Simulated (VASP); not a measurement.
## VSe2: structure and properties in VASP

Aim: relax VSe2, then compute properties on the relaxed cell. The steps: magnetic order: ferromagnetic, magnetic order: antiferromagnetic, q = (0, 0, 1/2), magnetic order: antiferromagnetic, q = (1/2, 1/2, 1/2), magnetic order: antiferromagnetic, q = (1/2, 1/2, 0), the orders side by side, full relaxation (PBEsol + U), second relaxation, density, ELF and potential (PBEsol + U), bands along the symmetry lines (PBEsol + U), total and projected DOS (PBEsol + U), zone-centre phonons (PBEsol + U), volume scan with PBEsol + U, fit for PBEsol + U, core levels (PBEsol + U) and bands along the symmetry lines (PBEsol + U + SOC). The start is a computed cell from the Materials Project.

Method: PBEsol, DFT+U (V d 5 eV), spin-polarised from a ferromagnetic start (one magnetic atom a cell); plane waves and PAW (V_sv, Se), in the first sound run; inputs show where later runs differ, in VASP 6.6.1.

### Step 1. The structure

The structure is trigonal, space group P-3m1 (No. 164). The conventional cell has a = 3.426 Å, b = 3.426 Å, c = 6.350 Å, α = 90.00°, β = 90.00°, γ = 120.00°. Nearest to V lie 6 Se at 2.50 Å. Nearest to Se lie 3 V at 2.50 Å. Farther neighbours and most contacts between anions are not listed.

As a file:

```cif
data_structure
_symmetry_space_group_name_H-M 'P 1'
_symmetry_Int_Tables_number 1
_cell_length_a 3.4263
_cell_length_b 3.4263
_cell_length_c 6.3497
_cell_angle_alpha 90.000
_cell_angle_beta 90.000
_cell_angle_gamma 120.000
_cell_volume 64.56
loop_
_atom_site_label
_atom_site_type_symbol
_atom_site_fract_x
_atom_site_fract_y
_atom_site_fract_z
_atom_site_occupancy
V1 V 0.00000 0.00000 0.00000 1
Se2 Se 0.66667 0.33333 0.75873 1
Se3 Se 0.33333 0.66667 0.24127 1
```

### Step 2. Magnetic order: ferromagnetic

The properties of a magnet depend on its order, so a few collinear patterns are compared first on the cell as listed, beginning with all moments parallel. PBEsol restores the gradient expansion of exchange and is tuned for the cells of solids. A Hubbard U penalises fractional filling of the localised shell, which semilocal functionals favour.

Contents of INCAR:

```
SYSTEM = VSe2
PREC = Accurate
ENCUT = 400
EDIFF = 1E-06
NELM = 100
ISMEAR = 0
SIGMA = 0.05
LREAL = .FALSE.
ALGO = Normal
GGA = PS
NBANDS = 22
ISPIN = 2
MAGMOM = 2 0 0
LDAU = .TRUE.
LDAUTYPE = 2
LDAUL = 2 -1
LDAUU = 5 0
LDAUJ = 0 0
LDAUPRINT = 1
LASPH = .TRUE.
LMAXMIX = 4
LORBIT = 11
LWAVE = .FALSE.
LCHARG = .FALSE.
KPAR = 8
ISIF = 2
```

Contents of POSCAR:

```
VSe2
1.0
    3.4263092216      0.0000000000      0.0000000000
   -1.7131546108      2.9672708271      0.0000000000
    0.0000000000      0.0000000000      6.3497077700
V Se
1 2
Direct
    0.0000000000      0.0000000000      0.0000000000
    0.6666666700      0.3333333300      0.7587290600
    0.3333333300      0.6666666700      0.2412709400
```

Contents of KPOINTS:

```
Automatic mesh
0
Gamma
8 8 4
0 0 0
```

Potentials, in the order of the species: V_sv and Se (PBE family, release 64).

Run with:

```console
$ mpirun -np 8 vasp_std
```

The program printed:

```text
[banner, memory and clock lines left out]
running    8 mpi-ranks, on    1 nodes
 distrk:  each k-point on    1 cores,    8 groups
 distr:  one band on    1 cores,    1 groups

 POSCAR found type information on POSCAR V Se
 POSCAR found :  2 types and       3 ions
|                                                                             |
|           W    W    AA    RRRRR   N    N  II  N    N   GGGG   !!!           |
|           W    W   A  A   R    R  NN   N  II  NN   N  G    G  !!!           |
|           W    W  A    A  R    R  N N  N  II  N N  N  G       !!!           |
|           W WW W  AAAAAA  RRRRR   N  N N  II  N  N N  G  GGG   !            |
|           WW  WW  A    A  R   R   N   NN  II  N   NN  G    G                |
|           W    W  A    A  R    R  N    N  II  N    N   GGGG   !!!           |
|                                                                             |
|     For optimal performance we recommend to set                             |
|       NCORE = 2 up to number-of-cores-per-socket                            |
|     NCORE specifies how many cores store one orbital (NPAR=cpu/NCORE).      |
|     This setting can greatly improve the performance of VASP for DFT.       |
|     The default, NCORE=1 might be grossly inefficient on modern             |
|     multi-core architectures or massively parallel machines. Do your        |
|     Unfortunately you need to use the default for GW and RPA                |
|     calculations (for HF NCORE is supported but not extensively tested      |
|     yet).                                                                   |
|                                                                             |

|                                                                             |
|               ----> ADVICE to this user running VASP <----                  |
|                                                                             |
|     You enforced a specific xc type in the INCAR file but a different       |
|     [... a line on the potential file left out ...]
|     I HOPE YOU KNOW WHAT YOU ARE DOING!                                     |
|                                                                             |

 LDA part: xc-table for (Slater+PW92), standard interpolation
 POSCAR, INCAR and KPOINTS ok, starting setup
 FFT: planning ... GRIDC
 FFT: planning ... GRID_SOFT
 FFT: planning ... GRID
 WAVECAR not read
 entering main loop
       N       E                     dE             d eps       ncg     rms          rms(c)
DAV:   1     0.165365931409E+03    0.16537E+03   -0.10431E+04  3304   0.876E+02
DAV:   2    -0.974426430507E+01   -0.17511E+03   -0.16842E+03  3482   0.264E+02
DAV:   3    -0.181182344167E+02   -0.83740E+01   -0.83099E+01  3730   0.575E+01
DAV:   4    -0.181942095730E+02   -0.75975E-01   -0.75940E-01  3524   0.597E+00
DAV:   5    -0.181947378838E+02   -0.52831E-03   -0.52829E-03  3738   0.540E-01    0.209E+01
DAV:   6    -0.195198296634E+02   -0.13251E+01   -0.63361E+01  3260   0.480E+01    0.251E+01
DAV:   7    -0.153590605607E+02    0.41608E+01   -0.65180E+01  3554   0.492E+01    0.837E+00
DAV:   8    -0.148584328216E+02    0.50063E+00   -0.31145E+00  3446   0.977E+00    0.339E+00
DAV:   9    -0.149129397857E+02   -0.54507E-01   -0.95326E-01  3504   0.432E+00    0.184E+00
DAV:  10    -0.149595998158E+02   -0.46660E-01   -0.12551E-01  3454   0.196E+00    0.962E-01
DAV:  11    -0.149958261526E+02   -0.36226E-01   -0.10378E-01  3470   0.162E+00    0.781E-01
DAV:  12    -0.150065779751E+02   -0.10752E-01   -0.37765E-02  3404   0.732E-01    0.552E-01
DAV:  13    -0.150142408840E+02   -0.76629E-02   -0.29046E-02  3590   0.685E-01    0.342E-01
DAV:  14    -0.150188817862E+02   -0.46409E-02   -0.18175E-02  3580   0.508E-01    0.169E-01
DAV:  15    -0.150205263521E+02   -0.16446E-02   -0.57017E-03  3646   0.284E-01    0.790E-02
DAV:  16    -0.150209211402E+02   -0.39479E-03   -0.29379E-03  3398   0.170E-01    0.662E-02
DAV:  17    -0.150209552748E+02   -0.34135E-04   -0.23303E-04  3296   0.140E-01    0.313E-02
DAV:  18    -0.150209628271E+02   -0.75523E-05   -0.55278E-05  3560   0.378E-02    0.135E-02
DAV:  19    -0.150209624339E+02    0.39321E-06   -0.11971E-05  3198   0.209E-02    0.648E-03
DAV:  20    -0.150209648793E+02   -0.24454E-05   -0.69504E-06  2392   0.112E-02    0.286E-03
DAV:  21    -0.150209648719E+02    0.74074E-08   -0.64288E-07  1666   0.516E-03
   1 F= -.15020965E+02 E0= -.15020540E+02  d E =-.849247E-03  mag=     1.0625
```

It took 9.4 s on 8 MPI ranks of Intel Xeon 6975P-C (Granite Rapids), shared host; peak memory 1.8 GiB.

The logs omit lines about the potential files and the build; timing stands in the text.

From OUTCAR (step 2):

```text
ion  position               nearest neighbor table
   1  0.000  0.000  0.000-   2 2.50   3 2.50   3 2.50   2 2.50   2 2.50   3 2.50
   2  0.667  0.333  0.759-   1 2.50   1 2.50   1 2.50
   3  0.333  0.667  0.241-   1 2.50   1 2.50   1 2.50

  LATTYP: Found a hexagonal cell.
 ALAT       =     3.4263092216
 C/A-ratio  =     1.8532208739

 Subroutine GETGRP returns: Found 12 space group operations
 (whereof 12 operations were pure point group operations)

The static configuration has the point symmetry D_3d.

 Found     35 irreducible k-points:

   k-points           NKPTS =     35   k-points in BZ     NKDIM =     35   number of bands    NBANDS=     22

   dimension x,y,z NGX =    24 NGY =   24 NGZ =   42
   dimension x,y,z NGXF=    48 NGYF=   48 NGZF=   84

   ENCUT  =  400.0 eV  29.40 Ry    5.42 a.u.   5.59  5.59 10.35*2*pi/ulx,y,z

   NELECT =      25.0000    total number of electrons

 k-points in reciprocal lattice and weights: Automatic mesh
   0.00000000  0.00000000  0.00000000       0.004
   0.12500000  0.00000000  0.00000000       0.023
   0.25000000  0.00000000  0.00000000       0.023
   0.37500000  0.00000000  0.00000000       0.023
   0.50000000  0.00000000  0.00000000       0.012
   0.12500000  0.12500000  0.00000000       0.023
   0.25000000  0.12500000  0.00000000       0.047
   0.37500000  0.12500000  0.00000000       0.047
   0.25000000  0.25000000  0.00000000       0.023
[...]
0.25000000  0.25000000  0.50000000       0.023
   0.37500000  0.25000000  0.50000000       0.023

atom =   1  type =  1  l = 2

 onsite density matrix

spin component  1

  0.2554  0.0000  0.0000 -0.0952  0.0000
  0.0000  0.3798  0.0000  0.0000 -0.0952
  0.0000  0.0000  0.8737  0.0000 -0.0000
 -0.0952  0.0000  0.0000  0.3798  0.0000
  0.0000 -0.0952 -0.0000  0.0000  0.2554

spin component  2

  0.1446  0.0000  0.0000 -0.0965  0.0000
  0.0000  0.2073  0.0000  0.0000 -0.0965
  0.0000  0.0000  0.0440 -0.0000 -0.0000
 -0.0965  0.0000 -0.0000  0.2073  0.0000
  0.0000 -0.0965 -0.0000  0.0000  0.1446

 occupancies and eigenvectors

  o =  0.0440  v =  0.0000  0.0000  0.0000  0.0000  0.0000  0.0000  0.0000  1.0000  0.0000  0.0000      0.0000  0.0000  0.0000  0.0000  0.0000  0.0000  0.0000  0.0000  0.0000  0.0000
  o =  0.0745  v =  0.0000  0.0000  0.0000  0.0000  0.0000  0.0000  0.5878 -0.0000  0.0000  0.8090      0.0000  0.0000  0.0000  0.0000  0.0000  0.0000  0.0000  0.0000  0.0000  0.0000
  o =  0.0745  v =  0.0000  0.0000  0.0000  0.0000  0.0000 -0.8090  0.0000  0.0000 -0.5878  0.0000      0.0000  0.0000  0.0000  0.0000  0.0000  0.0000  0.0000  0.0000  0.0000  0.0000
  o =  0.2039  v =  0.0000 -0.4759 -0.0000  0.0000 -0.8795  0.0000  0.0000  0.0000  0.0000  0.0000      0.0000  0.0000  0.0000  0.0000  0.0000  0.0000  0.0000  0.0000  0.0000  0.0000
  o =  0.2039  v =  0.8795  0.0000  0.0000  0.4759  0.0000  0.0000  0.0000  0.0000  0.0000  0.0000      0.0000  0.0000  0.0000  0.0000  0.0000  0.0000  0.0000  0.0000  0.0000  0.0000
  o =  0.2774  v =  0.0000  0.0000  0.0000  0.0000  0.0000  0.0000  0.8090  0.0000 -0.0000 -0.5878      0.0000  0.0000  0.0000  0.0000  0.0000  0.0000  0.0000  0.0000  0.0000  0.0000
  o =  0.2774  v =  0.0000  0.0000  0.0000  0.0000  0.0000 -0.5878  0.0000 -0.0000  0.8090 -0.0000      0.0000  0.0000  0.0000  0.0000  0.0000  0.0000  0.0000  0.0000  0.0000  0.0000
  o =  0.4313  v =  0.0000 -0.8795  0.0000 -0.0000  0.4759  0.0000  0.0000  0.0000  0.0000  0.0000      0.0000  0.0000  0.0000  0.0000  0.0000  0.0000  0.0000  0.0000  0.0000  0.0000
  o =  0.4313  v = -0.4759 -0.0000  0.0000  0.8795  0.0000  0.0000  0.0000  0.0000  0.0000  0.0000      0.0000  0.0000  0.0000  0.0000  0.0000  0.0000  0.0000  0.0000  0.0000  0.0000
  o =  0.8737  v =  0.0000  0.0000  1.0000  0.0000 -0.0000  0.0000  0.0000  0.0000  0.0000  0.0000      0.0000  0.0000  0.0000  0.0000  0.0000  0.0000  0.0000  0.0000  0.0000  0.0000

 average (electrostatic) potential at core
       1 -76.9513       2 -53.3183       3 -53.3183

 E-fermi :   4.7888

 spin component 1
 k-point     1 :       0.0000    0.0000    0.0000
  band No.  band energies     occupation
    ...
      9       1.8133      1.00000
     10       2.1782      1.00000
     11       4.2086      1.00000
     12       4.4523      1.00000
     13       4.4523      1.00000
     14       5.3798      0.00000
     15       5.3798      0.00000
     16       7.5320      0.00000
     17       7.5320      0.00000
     18      10.0647      0.00000
    ...

 k-point     2 :       0.1250    0.0000    0.0000
  band No.  band energies     occupation
    ...
      9       1.8574      1.00000
     10       2.1098      1.00000
     11       3.6137      1.00000
     12       4.0451      1.00000
     13       4.3254      1.00000
     14       5.1086      0.00000
     15       5.6210      0.00000
     16       6.8053      0.00000
     17       7.3729      0.00000
     18      10.8024      0.00000
    ...

 k-point     3 :       0.2500    0.0000    0.0000
  band No.  band energies     occupation
    ...
      9       1.2597      1.00000
     10       1.9150      1.00000
     11       2.5910      1.00000
     12       3.5596      1.00000
     13       3.6744      1.00000
     14       4.9649      0.00000
     15       5.5800      0.00000
     16       6.6616      0.00000
     17       7.3159      0.00000
     18      11.2164      0.00000
    ...

 k-point     4 :       0.3750    0.0000    0.0000
  band No.  band energies     occupation
    ...
      9       0.4164      1.00000
     10       1.8713      1.00000
     11       2.3079      1.00000
     12       2.7018      1.00000
     13       3.3856      1.00000
     14       4.9371      0.00001
     15       5.2760      0.00000
     16       6.8857      0.00000
     17       7.4459      0.00000
     18      10.6120      0.00000
    ...

 k-point     5 :       0.5000    0.0000    0.0000
  band No.  band energies     occupation
    ...
      9       0.9186      1.00000
     10       1.8214      1.00000
     11       1.9058      1.00000
     12       2.4992      1.00000
     13       3.3799      1.00000
     14       4.9264      0.00005
     15       5.1352      0.00000
     16       6.7921      0.00000
     17       7.5083      0.00000
     18      10.5477      0.00000
    ...

 k-point     6 :       0.1250    0.1250    0.0000
  band No.  band energies     occupation
    ...
      9       1.6516      1.00000
     10       1.8570      1.00000
     11       3.0520      1.00000
     12       3.0631      1.00000
     13       4.0794      1.00000
     14       5.1461      0.00000
     15       5.6134      0.00000
     16       6.7081      0.00000
     17       6.9549      0.00000
     18      11.5714      0.00000
    ...

  Total        1.0271929      1.0271929      0.2545135      0.0000000      0.0000000      0.0000000
  in kB       25.4932445     25.4932445      6.3166078      0.0000000      0.0000000      0.0000000
  external PRESSURE =      19.1010323 kB  Pullay stress =       0.0000000 kB

  energy-cutoff  :      400.00
  volume of cell :       64.56
      direct lattice vectors                 reciprocal lattice vectors
     3.426309222  0.000000000  0.000000000     0.291859238  0.168505010  0.000000000
    -1.713154611  2.967270827  0.000000000     0.000000000  0.337010020  0.000000000
     0.000000000  0.000000000  6.349707770     0.000000000  0.000000000  0.157487563

 POSITION                                       TOTAL-FORCE (eV/Angst)
 -----------------------------------------------------------------------------------
      0.00000      0.00000      0.00000        -0.000000      0.000000      0.000000
      1.71315      0.98909      4.81771         0.000000      0.000000     -0.161785
     -0.00000      1.97818      1.53200        -0.000000      0.000000      0.161785
 -----------------------------------------------------------------------------------
    total drift:                               -0.000000     -0.000000     -0.000000

  FREE ENERGIE OF THE ION-ELECTRON SYSTEM (eV)
  ---------------------------------------------------
  free  energy   TOTEN  =       -15.0209648719 eV

  energy  without entropy=      -15.0201156252  energy(sigma->0) =      -15.02054025

 total charge
# of ion       s       p       d       tot
------------------------------------------
    1        2.256   6.230   2.867  11.353
    2        1.478   2.349   0.041   3.868
    3        1.478   2.349   0.041   3.868
--------------------------------------------------
tot          5.211  10.928   2.949  19.088

 magnetization (x)
# of ion       s       p       d       tot
------------------------------------------
    1        0.018   0.010   1.391   1.419
    2       -0.004  -0.164   0.005  -0.163
    3       -0.004  -0.164   0.005  -0.163
--------------------------------------------------
tot          0.010  -0.317   1.400   1.092

[... 6 further parts left out ...]
```

The k-mesh is coarse for a metal. The PAW data sets were made with PBE, which is usual practice but a small mismatch for other functionals.

Numbers from this step:

```yaml
scf_cycles: 21
electrons: 25
bands: 22
irreducible_k_points: 35
symmetry_operations: 12
free_energy_toten: -15.02 eV
energy_at_zero_smearing: -15.02 eV
fermi_energy: 4.789 eV
pressure: 1.910 GPa
moment_of_the_cell_from_the_last_line_of_the_log: 1.062 μB
metallic: yes
```

Spin moment in the PAW sphere by atom:

| atom | spin moment in the PAW sphere (μB) |
| --- | --- |
| V1 | 1.42 |
| Se2 | -0.16 |
| Se3 | -0.16 |

Force by atom:

| atom | x (eV/Å) | y (eV/Å) | z (eV/Å) | size |
| --- | --- | --- | --- | --- |
| V1 | 0.000 | 0.000 | 0.000 | 0.000 |
| Se2 | 0.000 | 0.000 | -0.162 | 0.162 |
| Se3 | 0.000 | 0.000 | 0.162 | 0.162 |

The run ends ferromagnetic with a largest moment of 1.42 μB, and the mesh shows no gap.

(Continued in part 2 of 14.)

[Lines on the potential files, build, host, timing and source positions are cut from VASP's logs without a mark.]

[Logs are printed without paths, hosts, clocks, repeated set-up lines and the standing remarks that a program may print on its own settings, such as how far it seeks lower states.]

[Hosts, paths, dates, database ids (printed as entryN), source tags and the programs' standing remarks are cut or masked in the printed files.]

[A measured line is paired with the nearest computed mode of its activity, which favours agreement.]

[In band tables of VASP the shares of atoms and orbitals are scaled to a sum of 1 inside the atoms' spheres.]
